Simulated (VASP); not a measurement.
# K2TaNbO6 (Fm-3m) in VASP: single point with PBEsol

Aim: the single point of K2TaNbO6 with PBEsol.

Everything below comes from runs of VASP 6.6.1. Logs are shortened: lines on timing, memory, paths and dates and some standing lists are left out, and cuts for length are marked.

**1. The cell of the first run**

The structure is cubic, space group Fm-3m (No. 225). The conventional cell has a = 7.972 Å, b = 7.972 Å, c = 7.972 Å, α = 90.00°, β = 90.00°, γ = 90.00°. Within 3.7 Å of K (site symmetry -43m) lie 12 O at 2.82 Å and 4 Ta at 3.45 Å and 4 Nb at 3.45 Å. Within 2.6 Å of Ta (site symmetry m-3m) lie 6 O at 1.99 Å. Within 2.6 Å of Nb (site symmetry m-3m) lie 6 O at 1.99 Å. O (site symmetry 4mm) has 1 Ta at 1.99 Å and 1 Nb at 1.99 Å within 2.6 Å.

**2. Single point, PBEsol**

File INCAR:

```
SYSTEM = K2TaNbO6
PREC = Accurate
ENCUT = 520
EDIFF = 1E-7
ISMEAR = 1
SIGMA = 0.05
LREAL = .False.
LASPH = .True.
NELM = 100
ALGO = Normal
ISIF = 2
LWAVE = .False.
LCHARG = .False.
GGA = PS
NBANDS = 50
```

File KPOINTS:

```
Automatic mesh
0
Gamma
  10 10 10
  0 0 0
```

File POSCAR:

```
K2TaNbO6
1.0
    0.0000000000      3.9859945232      3.9859945232
    3.9859945232      0.0000000000      3.9859945232
    3.9859945232      3.9859945232      0.0000000000
K Ta Nb O
2 1 1 6
Direct
    0.2500000000      0.2500000000      0.2500000000
    0.7500000000      0.7500000000      0.7500000000
    0.5000000000      0.5000000000      0.5000000000
    0.0000000000      0.0000000000      0.0000000000
    0.7499957163      0.2500042837      0.2500042837
    0.2500042837      0.2500042837      0.7499957163
    0.7499957163      0.7499957163      0.2500042837
    0.7499957163      0.2500042837      0.7499957163
    0.2500042837      0.7499957163      0.2500042837
    0.2500042837      0.7499957163      0.7499957163
```

Potentials or basis: VASP PAW PBE potentials, release 64 (K_sv, Ta_pv, Nb_sv, O).

Command:

```
cat potpaw_PBE.64/K_sv/POTCAR potpaw_PBE.64/Ta_pv/POTCAR potpaw_PBE.64/Nb_sv/POTCAR potpaw_PBE.64/O/POTCAR > POTCAR
mpirun -np 1 vasp_std > vasp.out
```

OUTCAR:

```text
SYSTEM = K2TaNbO6
   PREC = Accurate
   ENCUT = 520
   EDIFF = 1E-7
   ISMEAR = 1
   LREAL = .False.
   LASPH = .True.
   NELM = 100
   ISIF = 2
   GGA = PS

 ion  position               nearest neighbor table
   1  0.250  0.250  0.250-   5 2.82   6 2.82   9 2.82   6 2.82   8 2.82  10 2.82   7 2.82   9 2.82
                            10 2.82   5 2.82   7 2.82   8 2.82   3 3.45   3 3.45   3 3.45   3 3.45
   2  0.750  0.750  0.750-   6 2.82   9 2.82  10 2.82   5 2.82   6 2.82   8 2.82   5 2.82   7 2.82
                             9 2.82   7 2.82   8 2.82  10 2.82   3 3.45   3 3.45   3 3.45   3 3.45
   3  0.500  0.500  0.500-   5 1.99   6 1.99   7 1.99   8 1.99   9 1.99  10 1.99   1 3.45   1 3.45
                             1 3.45   2 3.45   1 3.45   2 3.45   2 3.45   2 3.45
   4  0.000  0.000  0.000-   5 1.99   6 1.99   7 1.99   8 1.99   9 1.99  10 1.99
   5  0.750  0.250  0.250-   3 1.99   4 1.99   1 2.82   1 2.82   2 2.82   2 2.82
   6  0.250  0.250  0.750-   3 1.99   4 1.99   1 2.82   1 2.82   2 2.82   2 2.82
   7  0.750  0.750  0.250-   3 1.99   4 1.99   2 2.82   1 2.82   1 2.82   2 2.82
   8  0.750  0.250  0.750-   3 1.99   4 1.99   2 2.82   1 2.82   1 2.82   2 2.82
   9  0.250  0.750  0.250-   3 1.99   4 1.99   1 2.82   1 2.82   2 2.82   2 2.82
  10  0.250  0.750  0.750-   3 1.99   4 1.99   2 2.82   1 2.82   1 2.82   2 2.82

  LATTYP: Found a face centered cubic cell.
 ALAT       =     7.9719890464

  Lattice vectors:

 A1 = (   0.0000000000,   3.9859945232,   3.9859945232)
 A2 = (   3.9859945232,   0.0000000000,   3.9859945232)
 A3 = (   3.9859945232,   3.9859945232,   0.0000000000)

Analysis of symmetry for initial positions (statically):
=====================================================================
 Subroutine PRICEL returns:
 Original cell was already a primitive cell.

 Routine SETGRP: Setting up the symmetry group for a
 face centered cubic supercell.

 Subroutine GETGRP returns: Found 48 space group operations
 (whereof 48 operations were pure point group operations)
 out of a pool of 48 trial point group operations.

The static configuration has the point symmetry O_h .

Analysis of symmetry for dynamics (positions and initial velocities):
=====================================================================
 Subroutine PRICEL returns:
 Original cell was already a primitive cell.

 Routine SETGRP: Setting up the symmetry group for a
 face centered cubic supercell.

 Subroutine GETGRP returns: Found 48 space group operations
 (whereof 48 operations were pure point group operations)
 out of a pool of 48 trial point group operations.

The dynamic configuration has the point symmetry O_h .

 Subroutine INISYM returns: Found 48 space group operations
 (whereof 48 operations are pure point group operations),
[... 121 lines left out ...]
   TEBEG  =    0.0;   TEEND  =   0.0 temperature during run
   PSTRESS=    0.0 pullay stress
   NELECT =      78.0000    total number of electrons
   NUPDOWN=      -1.0000    fix difference up-down
   EMIN   =  10.00;   EMAX   =-10.00  energy-range for DOS
   EFERMI =   0.00;   METHOD = LEGACY
   ISMEAR =     1;   SIGMA  =   0.05  broadening in eV -4-tet -1-fermi 0-gaus
   EFERMI_NEDOS =   21; number of points for ismear=-14 and -15
   IALGO  =     38    algorithm
   IMIX   =      4    mixing-type and parameters
     AMIX     =   0.40;   BMIX     =  1.00
     AMIX_MAG =   1.60;   BMIX_MAG =  1.00
  volume/ion in A,a.u.               =      12.67        85.47
  Fermi-wavevector in a.u.,A,eV,Ry     =   1.392814  2.632036 26.394347  1.939930
  Thomas-Fermi vector in A             =   2.516520
   LORBIT       =      0    0 simple, 1 ext, 2 COOP (PROOUT), +10 PAW based schemes
   GGA     = PS    functional components
   LHFCALC =     F    Hartree Fock is set to
   AEXX    =    0.0000 exact exchange contribution
   IVDW    =     0    specifies the selected vdW correction
   LEPSILON=     F    determine dielectric tensor
   LRPA    =     F    only Hartree local field effects (RPA)
 non-spin polarized calculation
 Methfessel and Paxton  Order N= 1 SIGMA  =   0.05
  energy-cutoff  :      520.00
  volume of cell :      126.66
 maximum number of plane-waves:      3479
 NGX is ok and might be reduce to    42
   NGX = 21   NGY = 21   NGZ = 21

 number of electron      78.0000046 magnetization

 Free energy of the ion-electron system (eV)
  ---------------------------------------------------
  ext. energy  EPLUGINS =         0.00000000
  ---------------------------------------------------
  free energy    TOTEN  =       -83.61802480 eV

  energy without entropy =      -83.61868199  energy(sigma->0) =      -83.61824387

 E-fermi :   2.4885     XC(G=0): -11.1361

 val. band max:        2.4797622886   @ k =   0.0000   0.0000   0.0000
 cond. band min:       4.2466978824   @ k =   0.0000   0.0000   0.0000
 fundamental gap:      1.7669355938
 Fermi energy:         2.4884786302

 k-point     1 :       0.0000    0.0000    0.0000
  band No.  band energies     occupation
      1     -52.2808      2.00000
      2     -31.6058      2.00000
      3     -31.6058      2.00000
      4     -31.6058      2.00000
      5     -28.4621      2.00000
      6     -28.4621      2.00000
[... 1261 lines left out ...]
     49      11.4243      0.00000
     50      11.6068      0.00000

 [... further k-points ...]
[... 5 lines left out ...]
  --------------------------------------------------------------------------------------
  -------------------------------------------------------------------------------------
  Total        0.2629447      0.2629447      0.2629447      0.0000000     -0.0000000      0.0000000
  in kB        3.3260974      3.3260974      3.3260974      0.0000000     -0.0000000      0.0000000
  external PRESSURE =       3.3260974 kB  Pullay stress =       0.0000000 kB

 VOLUME and BASIS-vectors are now :
 -----------------------------------------------------------------------------
  energy-cutoff  :      520.00
  volume of cell :      126.66
      direct lattice vectors                 reciprocal lattice vectors
     0.000000000  3.985994523  3.985994523    -0.125439209  0.125439209  0.125439209
     3.985994523  0.000000000  3.985994523     0.125439209 -0.125439209  0.125439209
     3.985994523  3.985994523  0.000000000     0.125439209  0.125439209 -0.125439209

 POSITION                                       TOTAL-FORCE (eV/Angst)
 -----------------------------------------------------------------------------------
      1.99300      1.99300      1.99300         0.000000     -0.000000     -0.000000
      5.97899      5.97899      5.97899         0.000000      0.000000      0.000000
      3.98599      3.98599      3.98599         0.000000     -0.000000      0.000000
      0.00000      0.00000      0.00000        -0.000000      0.000000      0.000000
      1.99303      3.98599      3.98599        -0.076752      0.000000      0.000000
      3.98599      3.98599      1.99303         0.000000      0.000000     -0.076752
      3.98599      3.98599      5.97896         0.000000      0.000000      0.076752
      3.98599      5.97896      3.98599         0.000000      0.076752      0.000000
      3.98599      1.99303      3.98599         0.000000     -0.076752      0.000000
      5.97896      3.98599      3.98599         0.076752      0.000000      0.000000
 -----------------------------------------------------------------------------------
    total drift:                                0.000000      0.000000      0.000000

  FREE ENERGIE OF THE ION-ELECTRON SYSTEM (eV)
  ---------------------------------------------------
  free  energy   TOTEN  =       -83.6180248049 eV

  energy  without entropy=      -83.6186819900  energy(sigma->0) =      -83.61824387
```

OSZICAR:

```text
N       E                     dE             d eps       ncg     rms          rms(c)
DAV:   1     0.759699471851E+03    0.75970E+03   -0.42462E+04  4700   0.158E+03
DAV:   2    -0.370524364881E+02   -0.79675E+03   -0.76821E+03  5810   0.494E+02
DAV:   3    -0.973559782421E+02   -0.60304E+02   -0.59737E+02  7192   0.131E+02
DAV:   4    -0.999822831491E+02   -0.26263E+01   -0.26201E+01  7584   0.256E+01
DAV:   5    -0.100048782782E+03   -0.66500E-01   -0.66469E-01  7334   0.329E+00    0.389E+01
DAV:   6    -0.839421170321E+02    0.16107E+02   -0.73942E+01  6488   0.447E+01    0.162E+01
DAV:   7    -0.837166921936E+02    0.22542E+00   -0.65746E+00  6650   0.128E+01    0.106E+01
DAV:   8    -0.836345607058E+02    0.82131E-01   -0.10034E+00  7430   0.588E+00    0.163E+00
DAV:   9    -0.836178385444E+02    0.16722E-01   -0.83804E-02  7102   0.182E+00    0.740E-01
DAV:  10    -0.836179208619E+02   -0.82317E-04   -0.20378E-02  5680   0.741E-01    0.339E-01
DAV:  11    -0.836180266932E+02   -0.10583E-03   -0.19160E-03  7850   0.252E-01    0.528E-02
DAV:  12    -0.836180015512E+02    0.25142E-04   -0.20557E-04  6790   0.930E-02    0.395E-02
DAV:  13    -0.836180258162E+02   -0.24265E-04   -0.45563E-05  6654   0.353E-02    0.101E-02
DAV:  14    -0.836180250856E+02    0.73062E-06   -0.36570E-06  7610   0.101E-02    0.401E-03
DAV:  15    -0.836180247678E+02    0.31786E-06   -0.75233E-07  6016   0.516E-03    0.167E-03
DAV:  16    -0.836180248049E+02   -0.37160E-07   -0.66154E-08  3760   0.166E-03
   1 F= -.83618025E+02 E0= -.83618244E+02  d E =0.657185E-03
```

stdout:

```text
POSCAR found type information on POSCAR K TaNbO
 POSCAR found :  4 types and      10 ions
 scaLAPACK will be used
 -----------------------------------------------------------------------------
|                                                                             |
|                                                                             |
|     You enforced a specific xc type in the INCAR file but a different       |
|     I HOPE YOU KNOW WHAT YOU ARE DOING!                                     |
|                                                                             |
 -----------------------------------------------------------------------------

 LDA part: xc-table for (Slater+PW92), standard interpolation
 POSCAR, INCAR and KPOINTS ok, starting setup
 FFT: planning ... GRIDC
 FFT: planning ... GRID_SOFT
 FFT: planning ... GRID
 WAVECAR not read
 entering main loop
```

Run time: 3.8 min. Hardware: 1 thread of AMD EPYC 9R45 (Zen 5), shared host; peak memory 0.41 GiB.

What came out:

* Free energy: -83.6180 eV
* Pressure: 0.3 GPa
* Band gap on the k mesh: 1.77 eV

Caveat: the PAW data sets were made with another functional, which shifts forces and pressure a little; spin-orbit coupling is left out, which moves the levels of the heavy elements. A k mesh can miss the band edges.
